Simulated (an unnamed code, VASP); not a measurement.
# KNi: VASP beside the unnamed code

Aim: how closely do two programs agree when they are given the same cell, functional and k mesh? The cell is invented: other elements were put on sites of a known structure type. It may not be a known or stable phase.

Program: the unnamed code. Level of theory: plane waves, with VASP 6.6.1 beside it; single point at PBE. Results are calculated unless marked as measured.

## Step 1: The starting structure

It takes space group F-43m (No. 216, cubic). The conventional cell has a = 7.668 Å, b = 7.668 Å, c = 7.668 Å, α = 90.00°, β = 90.00°, γ = 90.00°. Nearest to K lie 4 Ni at 3.32 Å. Nearest to Ni lie 4 K at 3.32 Å. Farther neighbours are not listed.

Structure file:

```
K Ni
1.0
     0.00000    3.83385    3.83385
     3.83385    0.00000    3.83385
     3.83385    3.83385    0.00000
K Ni
1 1
Direct
  0.75000 0.75000 0.75000
  0.00000 0.00000 0.00000
```

## Step 2: VASP: single point, PBE

A single point gives forces, pressure and levels at one fixed geometry, so differences don't come from the geometry; what else differs is listed under the comparison.

Lines of VASP's logs that name or quote its potential files are left out.

Input file run.py:

```python
import numpy as np
from ase.calculators.vasp import Vasp
from ase.io import read
from ase.dft.bandgap import bandgap

atoms = read('KNi.xyz')

calc = Vasp(
    xc='pbe',
    pp='PBE',
    prec='Accurate',
    encut=400,
    ediff=1e-06,
    nelm=100,
    ismear=0,
    sigma=0.05,
    lreal=False,
    algo='Normal',
    ispin=2,
    lmaxmix=4,
    lorbit=11,
    lwave=False,
    lcharg=False,
    isif=2,
    pp_version='64',
    setups={'K': '_sv', 'Ni': ''},
    kpts=(6, 6, 6),
    gamma=True,
    txt='vasp.out',
    magmom=[0.0, 1.0],
)
atoms.calc = calc

print("energy (eV):", round(atoms.get_potential_energy(), 6))
print("Fermi level (eV):", round(calc.get_fermi_level(), 4))
print("forces (eV/A):")
print(np.round(atoms.get_forces(), 4))
print("stress (GPa, Voigt, tension positive):", np.round(atoms.get_stress() * 160.21766, 3))
print("magnetic moment (muB):", round(atoms.get_magnetic_moment(), 3))
gap, p1, p2 = bandgap(calc, direct=False)
print("gap on the mesh (eV):", round(gap, 4))
```

Input file KNi.xyz:

```xyz
2
Lattice="0.0000000000 3.8338504416 3.8338504416 3.8338504416 0.0000000000 3.8338504416 3.8338504416 3.8338504416 0.0000000000" Properties=species:S:1:pos:R:3 pbc="T T T"
K      5.7507756624      5.7507756624      5.7507756624
Ni     0.0000000000      0.0000000000      0.0000000000
```

Potentials, in the order of the species: K_sv and Ni (PBE family, release 64).

Run with:

```sh
export ASE_VASP_COMMAND="mpirun -np 1 vasp_std"
python run.py
```

Numbers of over 12 decimals in the logs are rounded to 6 here.

The program printed:

```text
energy (eV): -3.757096
Fermi level (eV): -0.7906
forces (eV/A):
[[-0. -0. -0.]
 [ 0.  0.  0.]]
stress (GPa, Voigt, tension positive): [ 0.018  0.018  0.018  0.    -0.     0.   ]
magnetic moment (muB): 1.0
gap on the mesh (eV): 0.0
```

The INCAR that ASE wrote:

```
ENCUT = 400.000000
SIGMA = 0.050000
EDIFF = 1.00e-06
ALGO = Normal
GGA = PE
PREC = Accurate
ISIF = 2
ISMEAR = 0
ISPIN = 2
LMAXMIX = 4
LORBIT = 11
NELM = 100
MAGMOM = 1*0.0000 1*1.0000
LCHARG = .FALSE.
LWAVE = .FALSE.
LREAL = .FALSE.
```

ASE turned this into the KPOINTS:

```
KPOINTS created by Atomic Simulation Environment
0
Gamma
6 6 6
0 0 0
```

OUTCAR, selected parts (step 2):

```text
ion  position               nearest neighbor table
   1  0.750  0.750  0.750-   2 3.32   2 3.32   2 3.32   2 3.32
   2  0.000  0.000  0.000-   1 3.32   1 3.32   1 3.32   1 3.32

  LATTYP: Found a face centered cubic cell.
 ALAT       =     7.6677008832

 Subroutine GETGRP returns: Found 24 space group operations
 (whereof 24 operations were pure point group operations)

The static configuration has the point symmetry T_d .

 Found     16 irreducible k-points:

   k-points           NKPTS =     16   k-points in BZ     NKDIM =     16   number of bands    NBANDS=     14

   dimension x,y,z NGX =    36 NGY =   36 NGZ =   36
   dimension x,y,z NGXF=    72 NGYF=   72 NGZF=   72

   ENCUT  =  400.0 eV  29.40 Ry    5.42 a.u.   8.84  8.84  8.84*2*pi/ulx,y,z

   NELECT =      19.0000    total number of electrons

 k-points in reciprocal lattice and weights: KPOINTS created by Atomic Simulation Env
   0.00000000  0.00000000  0.00000000       0.005
   0.16666667  0.00000000  0.00000000       0.037
   0.33333333  0.00000000  0.00000000       0.037
   0.50000000  0.00000000  0.00000000       0.019
   0.16666667  0.16666667  0.00000000       0.028
   0.33333333  0.16666667  0.00000000       0.111
   0.50000000  0.16666667  0.00000000       0.111
  -0.33333333  0.16666667  0.00000000       0.111
  -0.16666667  0.16666667  0.00000000       0.056
[...]
-0.33333333  0.33333333  0.16666667       0.111
  -0.33333333  0.50000000  0.16666667       0.056

 average (electrostatic) potential at core
       1 -39.0025       2 -91.1754

 E-fermi :  -0.7906

 spin component 1
 k-point     1 :       0.0000    0.0000    0.0000
  band No.  band energies     occupation
    ...
      6      -2.2573      1.00000
      7      -2.2573      1.00000
      8      -1.7638      1.00000
      9      -1.7638      1.00000
     10      -1.7638      1.00000
     11       2.7202      0.00000
     12       2.7202      0.00000
     13       2.7202      0.00000
     14       4.3470      0.00000

 k-point     2 :       0.1667    0.0000    0.0000
  band No.  band energies     occupation
    ...
      6      -2.2568      1.00000
      7      -2.2568      1.00000
      8      -1.7674      1.00000
      9      -1.7611      1.00000
     10      -1.7611      1.00000
     11       1.8990      0.00000
     12       2.7479      0.00000
     13       2.7479      0.00000
     14       5.0367      0.00000

 k-point     3 :       0.3333    0.0000    0.0000
  band No.  band energies     occupation
    ...
      6      -2.2558      1.00000
      7      -2.2558      1.00000
      8      -1.7593      1.00000
      9      -1.7559      1.00000
     10      -1.7559      1.00000
     11       0.7718      0.00000
     12       2.7641      0.00000
     13       2.7641      0.00000
     14       4.8331      0.00000

 k-point     4 :       0.5000    0.0000    0.0000
  band No.  band energies     occupation
    ...
      6      -2.2552      1.00000
      7      -2.0224      1.00000
      8      -1.7534      1.00000
      9      -1.7534      1.00000
     10      -1.6903      1.00000
     11       0.1779      0.00000
     12       2.7506      0.00000
     13       2.7507      0.00000
     14       4.6136      0.00000

 k-point     5 :       0.1667    0.1667    0.0000
  band No.  band energies     occupation
    ...
      6      -2.2624      1.00000
      7      -2.2508      1.00000
      8      -1.7750      1.00000
      9      -1.7578      1.00000
     10      -1.7578      1.00000
     11       1.9135      0.00000
     12       2.6323      0.00000
     13       2.6323      0.00000
     14       4.3404      0.00000

 k-point     6 :       0.3333    0.1667    0.0000
  band No.  band energies     occupation
    ...
      6      -2.2569      1.00000
      7      -2.2471      1.00000
      8      -1.7826      1.00000
      9      -1.7524      1.00000
     10      -1.7496      1.00000
     11       1.1266      0.00000
     12       2.4646      0.00000
     13       2.6054      0.00000
     14       4.0084      0.00000

  Total       -0.0129150     -0.0129150     -0.0129150     -0.0000000      0.0000000      0.0000000
  in kB       -0.1835982     -0.1835982     -0.1835982     -0.0000000      0.0000000      0.0000000
  external PRESSURE =      -0.1835982 kB  Pullay stress =       0.0000000 kB

  energy-cutoff  :      400.00
  volume of cell :      112.70
      direct lattice vectors                 reciprocal lattice vectors
     0.000000000  3.833850442  3.833850442    -0.130417190  0.130417190  0.130417190
     3.833850442  0.000000000  3.833850442     0.130417190 -0.130417190  0.130417190
     3.833850442  3.833850442  0.000000000     0.130417190  0.130417190 -0.130417190

 POSITION                                       TOTAL-FORCE (eV/Angst)
 -----------------------------------------------------------------------------------
      5.75078      5.75078      5.75078        -0.000000     -0.000000     -0.000000
      0.00000      0.00000      0.00000         0.000000      0.000000      0.000000
 -----------------------------------------------------------------------------------
    total drift:                                0.000000      0.000000      0.000000

  FREE ENERGIE OF THE ION-ELECTRON SYSTEM (eV)
  ---------------------------------------------------
  free  energy   TOTEN  =        -3.7683163691 eV

  energy  without entropy=       -3.7458761664  energy(sigma->0) =       -3.75709627

 total charge
# of ion       s       p       d       tot
------------------------------------------
    1        1.966   5.563   0.023   7.552
    2        0.594   0.005   8.304   8.904
--------------------------------------------------
tot          2.560   5.569   8.327  16.456

 magnetization (x)
# of ion       s       p       d       tot
------------------------------------------
    1       -0.001  -0.001  -0.002  -0.004
    2        0.013  -0.001   0.995   1.008
--------------------------------------------------
tot          0.011  -0.001   0.993   1.003

[... 6 further parts left out ...]
```

LASPH is off, so gradient terms of the non-spherical density inside the spheres are left out; for open d or f shells this can shift gaps and moments.

## Step 3: unnamed code: single point, PBE

The unnamed code runs on its default PAW (the set named soft_2) files.

The same cell, functional, mesh and smearing now go to the unnamed code, which takes its cutoff from its data sets.

Input file input.yaml:

```yaml
crystal:
  lattice:
    - [0.0, 3.8338504416, 3.8338504416]
    - [3.8338504416, 0.0, 3.8338504416]
    - [3.8338504416, 3.8338504416, 0.0]
  atoms:
    - { symbol: K, position: [0.75, 0.75, 0.75] }
    - { symbol: Ni, position: [0.0, 0.0, 0.0], spin: 1.0 }
hamiltonian:
  xc: pbe
  pseudopotentials: { kind: paw }
magnetization:
  spin_polarized: true
kpoints:
  mp_grid: { grid: [6, 6, 6] }
scf:
  occupations: { method: gaussian, width: 0.05 }
  n_extra_bands: 4
output:
  forces: true
  stress: true
  eigenvalues: true
```

Run with:

```sh
dft run input.yaml --threads 2 --pin off --max-ram 4608MiB --backend cpu --events-out ev --progress --plain --runs-dir out
```

The program printed:

```text
scf.n_extra_bands = 4 over 14 filled bands (N_el = 27.0): the run solves 18 bands
Engine: dft, aarch64-unknown-linux-gnu
Pseudopotentials: kind: paw
Pseudopotential: K, paw, valence charge 9, recommended cutoff 420 eV (normal), K.paw
Pseudopotential: Ni, paw, valence charge 18, recommended cutoff 420 eV (normal), Ni.paw
Functional definition: PBE
  parameter kappa = 0.804
  parameter beta = 0.066725
  exchange = pbe_x(kappa = kappa, mu = beta*pi^2/3)
  correlation = pbe_c(beta = beta)
Crystal: 2 atoms, lattice volume = 112.703 Å³
Basis set: ecut = 420 eV, 2229 PW (Γ), exchange–correlation on 80×80×80 points (8 copies of the dense FFT grid, shifted against one another)
Bands: 18, of which v1, the nominal top of the filled ones, is band 14 counted from 1 (13 counted from 0)
Symmetry: 24 space group operations
Space group: F-43m (ITA 216), of the structure as read, at distance tolerance 4.8e-5 Å
Magnetic group: BNS 216.74 (UNI 1576), of the structure as read, at distance tolerance 4.8e-5 Å
k-points: 16 of 216 (time reversal used)
Non-local potential: K, projectors of the file, l = 0: 3, l = 1: 2, l = 2: 2
Non-local potential: Ni, projectors of the file, l = 0: 3, l = 1: 2, l = 2: 3, l = 3: 1
PAW form: soft (Blöchl's): semilocal exchange-correlation on the pseudo side does not see the compensation charge
PAW one-centre angular grid: K, 110 points (default); XC on 64 Gauss nodes
PAW one-centre angular grid: Ni, 590 points (default); XC on 64 Gauss nodes
Initial density: superposition of atomic densities (chi_scale 0.1, normalization cell, long waves kept (reshape's long-wave potential 0.00 eV rms))
Starting moments: Σ|m| = 1 μB on 1 of 2 sites
Initial wavefunctions: pseudopotential atomic-orbital guess
Functional: x = pbe(κ = 0.804, μ = 0.219515), c = pbe(β = 0.066725)
iter 1 solved again at ethr=1.54e-3 eV; its pass at ethr=3.10e-3 eV (dr2=4.15e-1 eV) is discarded
SCF iter   1: F=—  HF=-7373.427366 eV  |F-HF|=—  |Δ(HF+E_count)|=         —  Δρ=1.44e-2 (↑1.44e-2 ↓1.22e-2)  dr2=4.17e-1  dr2_m=1.10e-1  M=1.037 μB ∫|m|=1.315 μB  β_m=0.30  ethr=1.54e-3  ⟨swp⟩=1.0  Hψ=3880  notcnv=0
Mixer restart at iter 1: flushing history
preconditioner: auto → none  [metal: Δε(μ)=0.002 eV  Ē_g=2.781 eV  σ=0.050 eV  W_gap=0.02  n_scr=14 (ndim 8)  ℏωp=11.6 eV  f_vac=0.243  D(μ)=27.72/eV (n_scr^D=536)  sad-step TF]
SCF iter   2: F=—  HF=-7373.718067 eV  |F-HF|=—  |Δ(HF+E_count)|=   2.91e-1  Δρ=1.25e-2 (↑1.25e-2 ↓9.71e-3)  dr2=4.65e-1  dr2_m=1.87e-2  M=1.000 μB ∫|m|=1.178 μB  β_m=0.58  ethr=1.54e-3  ⟨swp⟩=2.0  Hψ=681  notcnv=0
SCF iter   3: F=—  HF=-7374.506600 eV  |F-HF|=—  |Δ(HF+E_count)|=   7.89e-1  Δρ=1.58e-2 (↑5.29e-3 ↓1.58e-2)  dr2=1.08e-1  dr2_m=5.75e-2  M=1.000 μB ∫|m|=1.175 μB  β_m=0.59  ethr=1.54e-3  ⟨swp⟩=2.9  Hψ=1196  notcnv=0
SCF iter   4: F=—  HF=-7374.666780 eV  |F-HF|=—  |Δ(HF+E_count)|=   1.60e-1  Δρ=1.21e-2 (↑5.74e-3 ↓1.21e-2)  dr2=1.70e-1  dr2_m=2.38e-2  M=1.000 μB ∫|m|=1.101 μB  β_m=0.80  ethr=3.99e-4  ⟨swp⟩=2.5  Hψ=1372  notcnv=0
SCF iter   5: F=—  HF=-7374.772265 eV  |F-HF|=—  |Δ(HF+E_count)|=   1.05e-1  Δρ=5.37e-3 (↑5.37e-3 ↓2.89e-3)  dr2=3.15e-2  dr2_m=4.20e-3  M=1.000 μB ∫|m|=1.119 μB  β_m=0.64  ethr=3.99e-4  ⟨swp⟩=3.0  Hψ=1251  notcnv=0
SCF iter   6: F=—  HF=-7374.758385 eV  |F-HF|=—  |Δ(HF+E_count)|=   1.39e-2  Δρ=2.18e-3 (↑1.22e-3 ↓2.18e-3)  dr2=1.36e-3  dr2_m=2.26e-3  M=1.000 μB ∫|m|=1.102 μB  β_m=0.82  ethr=1.16e-4  ⟨swp⟩=2.1  Hψ=1101  notcnv=0
SCF iter   7: F=—  HF=-7374.760482 eV  |F-HF|=—  |Δ(HF+E_count)|=   2.10e-3  Δρ=1.88e-3 (↑2.05e-4 ↓1.88e-3)  dr2=4.43e-3  dr2_m=7.54e-4  M=1.000 μB ∫|m|=1.096 μB  β_m=0.91  ethr=5.04e-6  ⟨swp⟩=2.0  Hψ=909  notcnv=0
SCF iter   8: F=—  HF=-7374.761221 eV  |F-HF|=—  |Δ(HF+E_count)|=   7.39e-4  Δρ=6.27e-4 (↑2.69e-5 ↓6.27e-4)  dr2=3.78e-4  dr2_m=9.68e-5  M=1.000 μB ∫|m|=1.094 μB  β_m=0.96  ethr=5.04e-6  ⟨swp⟩=2.0  Hψ=764  notcnv=0
SCF iter   9: F=—  HF=-7374.761290 eV  |F-HF|=—  |Δ(HF+E_count)|=   6.91e-5  Δρ=3.06e-4 (↑3.62e-5 ↓3.06e-4)  dr2=1.04e-4  dr2_m=1.98e-5  M=1.000 μB ∫|m|=1.094 μB  β_m=0.94  ethr=1.40e-6  ⟨swp⟩=1.6  Hψ=642  notcnv=0
SCF iter  10: F=—  HF=-7374.761311 eV  |F-HF|=—  |Δ(HF+E_count)|=   2.04e-5  Δρ=5.05e-5 (↑7.02e-6 ↓5.05e-5)  dr2=3.32e-7  dr2_m=7.13e-7  M=1.000 μB ∫|m|=1.094 μB  β_m=0.88  ethr=3.87e-7  ⟨swp⟩=2.0  Hψ=764  notcnv=0
SCF iter  11: F=—  HF=-7374.761312 eV  |F-HF|=—  |Δ(HF+E_count)|=   1.12e-6  Δρ=3.70e-6 (↑2.18e-6 ↓3.70e-6)  dr2=2.76e-8  dr2_m=8.83e-10  M=1.000 μB ∫|m|=1.094 μB  β_m=0.94  ethr=1.23e-9  ⟨swp⟩=2.5  Hψ=972  notcnv=0
SCF iter  12: F=-7374.761312 eV  HF=-7374.761312 eV  |F-HF|=5.73e-11  |Δ(HF+E_count)|=  9.10e-10  Δρ=2.35e-7 (↑9.61e-8 ↓2.35e-7)  dr2=1.01e-10  dr2_m=1.62e-11  M=1.000 μB ∫|m|=1.094 μB  ethr=1.02e-10  ⟨swp⟩=2.0  Hψ=1629  notcnv=0
SCF 1 converged in 12 iterations: F = -7374.761312 eV  dr2 = 1.01e-10
  greatest PAW one-centre occupation: 1.002 electrons in one spin orbital (limit 2), on the Ni atom at site 1 (counted from 0), in its partial waves of l = 1
Symmetry: 4 space group operations
k-points: 36 of 216 (time reversal used)
Initial density: read from a saved state, or passed on in memory by an earlier SCF of this step, an earlier step, the calling program or the single point that the run made first
Starting moments: Σ|m| = 1 μB on 1 of 2 sites; this step starts from the density that it was given
Initial wavefunctions: those read from a saved state, or passed on in memory by an earlier step or the calling program
iter 1 solved again at ethr=1.00e-12 eV; its pass at ethr=3.70e-6 eV (dr2=9.84e-11 eV) is discarded
SCF iter   1: F=—  HF=-7374.761312 eV  |F-HF|=—  |Δ(HF+E_count)|=         —  Δρ=2.34e-7 (↑9.00e-8 ↓2.34e-7)  dr2=9.85e-11  dr2_m=1.61e-11  M=1.000 μB ∫|m|=1.094 μB  ethr=1.00e-12  ⟨swp⟩=1.0  Hψ=8335  notcnv=0
preconditioner: auto → none  [metal: Δε(μ)=0.004 eV  Ē_g=8.448 eV  σ=0.050 eV  W_gap=0.05  n_scr=14 (ndim 8)  ℏωp=14.4 eV  f_vac=0.373  D(μ)=17.25/eV (n_scr^D=282)]
an SCF along what the orbitals of the run's state read of its open shells (or to have them read: on a GPU, or by another smearing), with 20 of the crystal's symmetry operations given up (36 k-points in place of 16), reached no lower state that the run goes on to. This is no proof of a minimum
Symmetry: 3 space group operations
k-points: 40 of 216 (time reversal used)
iter 1 solved again at ethr=2.13e-10 eV; its pass at ethr=3.70e-6 eV (dr2=5.76e-8 eV) is discarded
SCF iter   1: F=—  HF=-7374.761312 eV  |F-HF|=—  |Δ(HF+E_count)|=         —  Δρ=2.41e-7 (↑8.99e-8 ↓2.41e-7)  dr2=1.00e-10  dr2_m=1.69e-11  M=1.000 μB ∫|m|=1.094 μB  ethr=2.13e-10  ⟨swp⟩=1.1  Hψ=15940  notcnv=0
SCF iter   2: F=—  HF=-7374.756978 eV  |F-HF|=—  |Δ(HF+E_count)|=   4.33e-3  Δρ=1.24e-3 (↑5.47e-4 ↓1.24e-3)  dr2=4.04e-4  dr2_m=2.67e-4  M=1.000 μB ∫|m|=1.087 μB  ethr=3.70e-6  ⟨swp⟩=1.0  Hψ=9213  notcnv=0
SCF iter   3: F=—  HF=-7374.761306 eV  |F-HF|=—  |Δ(HF+E_count)|=   4.33e-3  Δρ=1.63e-4 (↑5.05e-5 ↓1.63e-4)  dr2=1.08e-5  dr2_m=4.22e-6  M=1.000 μB ∫|m|=1.094 μB  ethr=3.70e-6  ⟨swp⟩=1.0  Hψ=3763  notcnv=0
an SCF along what the orbitals of the run's state read of its open shells (or to have them read: on a GPU, or by another smearing), with 21 of the crystal's symmetry operations given up (40 k-points in place of 16), reached no lower state that the run goes on to. This is no proof of a minimum
SCF converged after 12 iterations
Magnetization: 1.0000 μB (14.0000 up, 13.0000 down)
Absolute magnetization: 1.0932 μB (∫|ρ↑−ρ↓|, with the PAW one-centre terms)
Spin contamination: 0.0098 ħ² per cell (⟨S²⟩ above its minimum at these occupations)
Per-site moments (μB) at R_I (Å): [(-0.0076438, 1.369587), (1.036102, 1.369587)]
Free energy (F): -7374.761312 eV
Harris-Foulkes:  -7374.761312 eV  (|F-HF|=5.73e-11)
Internal energy: -7374.739746 eV  (E = F + TS)
E sigma→0 (E₀):  -7374.750529 eV
Entropy (-TS):   -0.021566 eV (-10.783 meV/atom)
Fermi energy:    1.378760 eV
--- Per-component energies (eV) ---
  E_band       = -702.026112
  E_kinetic    = 534.217164
  E_local      = -6833.429753  (includes V_loc(G=0)·N_el)
  E_nonlocal   = 660.048184
  E_hartree    = 2887.595310
  E_xc         = -214.750409
  E_vxc        = -266.967504  (∫ρ·V_xc dr)
  E_paw        = -2420.883830  (= ΣΔE_a)
  E_vpaw       = -571.086067  (= ΣTr[D̂ρ^β])
  E_aug_tail   = 0.000539  (compensation charges beyond the density's cutoff)
  E_ewald      = -1987.536951
  E_smearing   = -0.021566  (= −TS)
  E_closure    = 0.000000  (closes the sum)
  Σ components = -7374.761312   (vs F -7374.761312, Δ=0.00e0)
--- Forces (eV/Å), atoms counted from 1 ---
  atom   1  K     -0.00000000     0.00000000    -0.00000000
  atom   2  Ni     0.00000000    -0.00000000     0.00000000
  max |Σ_I F_I| component: 8.10e-18 eV/Å
--- Stress (GPa, compression-positive) ---
        0.034907       0.000000       0.000000
        0.000000       0.034907      -0.000000
        0.000000      -0.000000       0.034907
  P = ⅓ Tr σ = 0.0349 GPa (0.349 kbar)
--- Band table (eV; the first three rows and the last of 32) ---
  k-point 0 ↑: bands = [... 10 lower, -0.1976, 0.3496, 0.3496, 0.3496, 4.7809, 4.7809, 4.7809, 6.3996]
  k-point 1 ↑: bands = [... 10 lower, -0.1972, 0.3456, 0.3522, 0.3522, 3.9586, 4.8081, 4.8081, 7.0423]
  k-point 2 ↑: bands = [... 10 lower, -0.1962, 0.3521, 0.3575, 0.3575, 2.8326, 4.8238, 4.8238, 6.8958]
  k-point 15 ↓: bands = [... 10 lower, 0.8808, 0.9103, 1.3263, 1.4173, 2.8277, 3.7558, 3.9377, 5.7549]
```

It took 48 s on 2 threads of Arm Neoverse N1, shared host; peak memory 0.66 GiB.

In the SCF lines HF is the Harris–Foulkes energy and dr2 the Hartree energy of the density residual, in eV; the loop may stop once dr2 is under the threshold and the program's other checks hold. Hψ counts applications of the Hamiltonian.

The run ends at a pressure of 0.03 GPa.

## Step 4: Side by side

Known differences besides the PAW data sets themselves: the data sets hold 27 valence electrons in the unnamed code (default PAW (the set named soft_2) files) and 19 in VASP; the cutoff is 420 eV in the unnamed code and 400 eV in VASP; VASP leaves aspherical gradient terms in its spheres out (LASPH is not set), the unnamed code keeps them; site moments are counted in spheres of each program's own size. Total energies have different zeros and are not compared.

Compared:

```csv
quantity,unnamed code,VASP,difference
pressure (GPa),0.03,-0.02,+0.05
total moment (μB),1.00,1.00,0.00
moment on Ni2 (μB),1.04,1.01,+0.03
```

## Step 5: Results

* difference in moment on Ni2 (single point, PBE): 0.028 μB

In words: The difference in moment on Ni2 is 0.028 μB (single point, PBE). Differences of this kind measure data sets and numerical settings, not the functional's error against experiment.

[Lines on the potential files, build, host, timing and source positions are cut from VASP's logs without a mark.]

[Logs are printed without paths, hosts, clocks, repeated set-up lines and the standing remarks that a program may print on its own settings, such as how far it seeks lower states.]

[Hosts, paths, dates, database ids (printed as entryN), source tags and the programs' standing remarks are cut or masked in the printed files.]
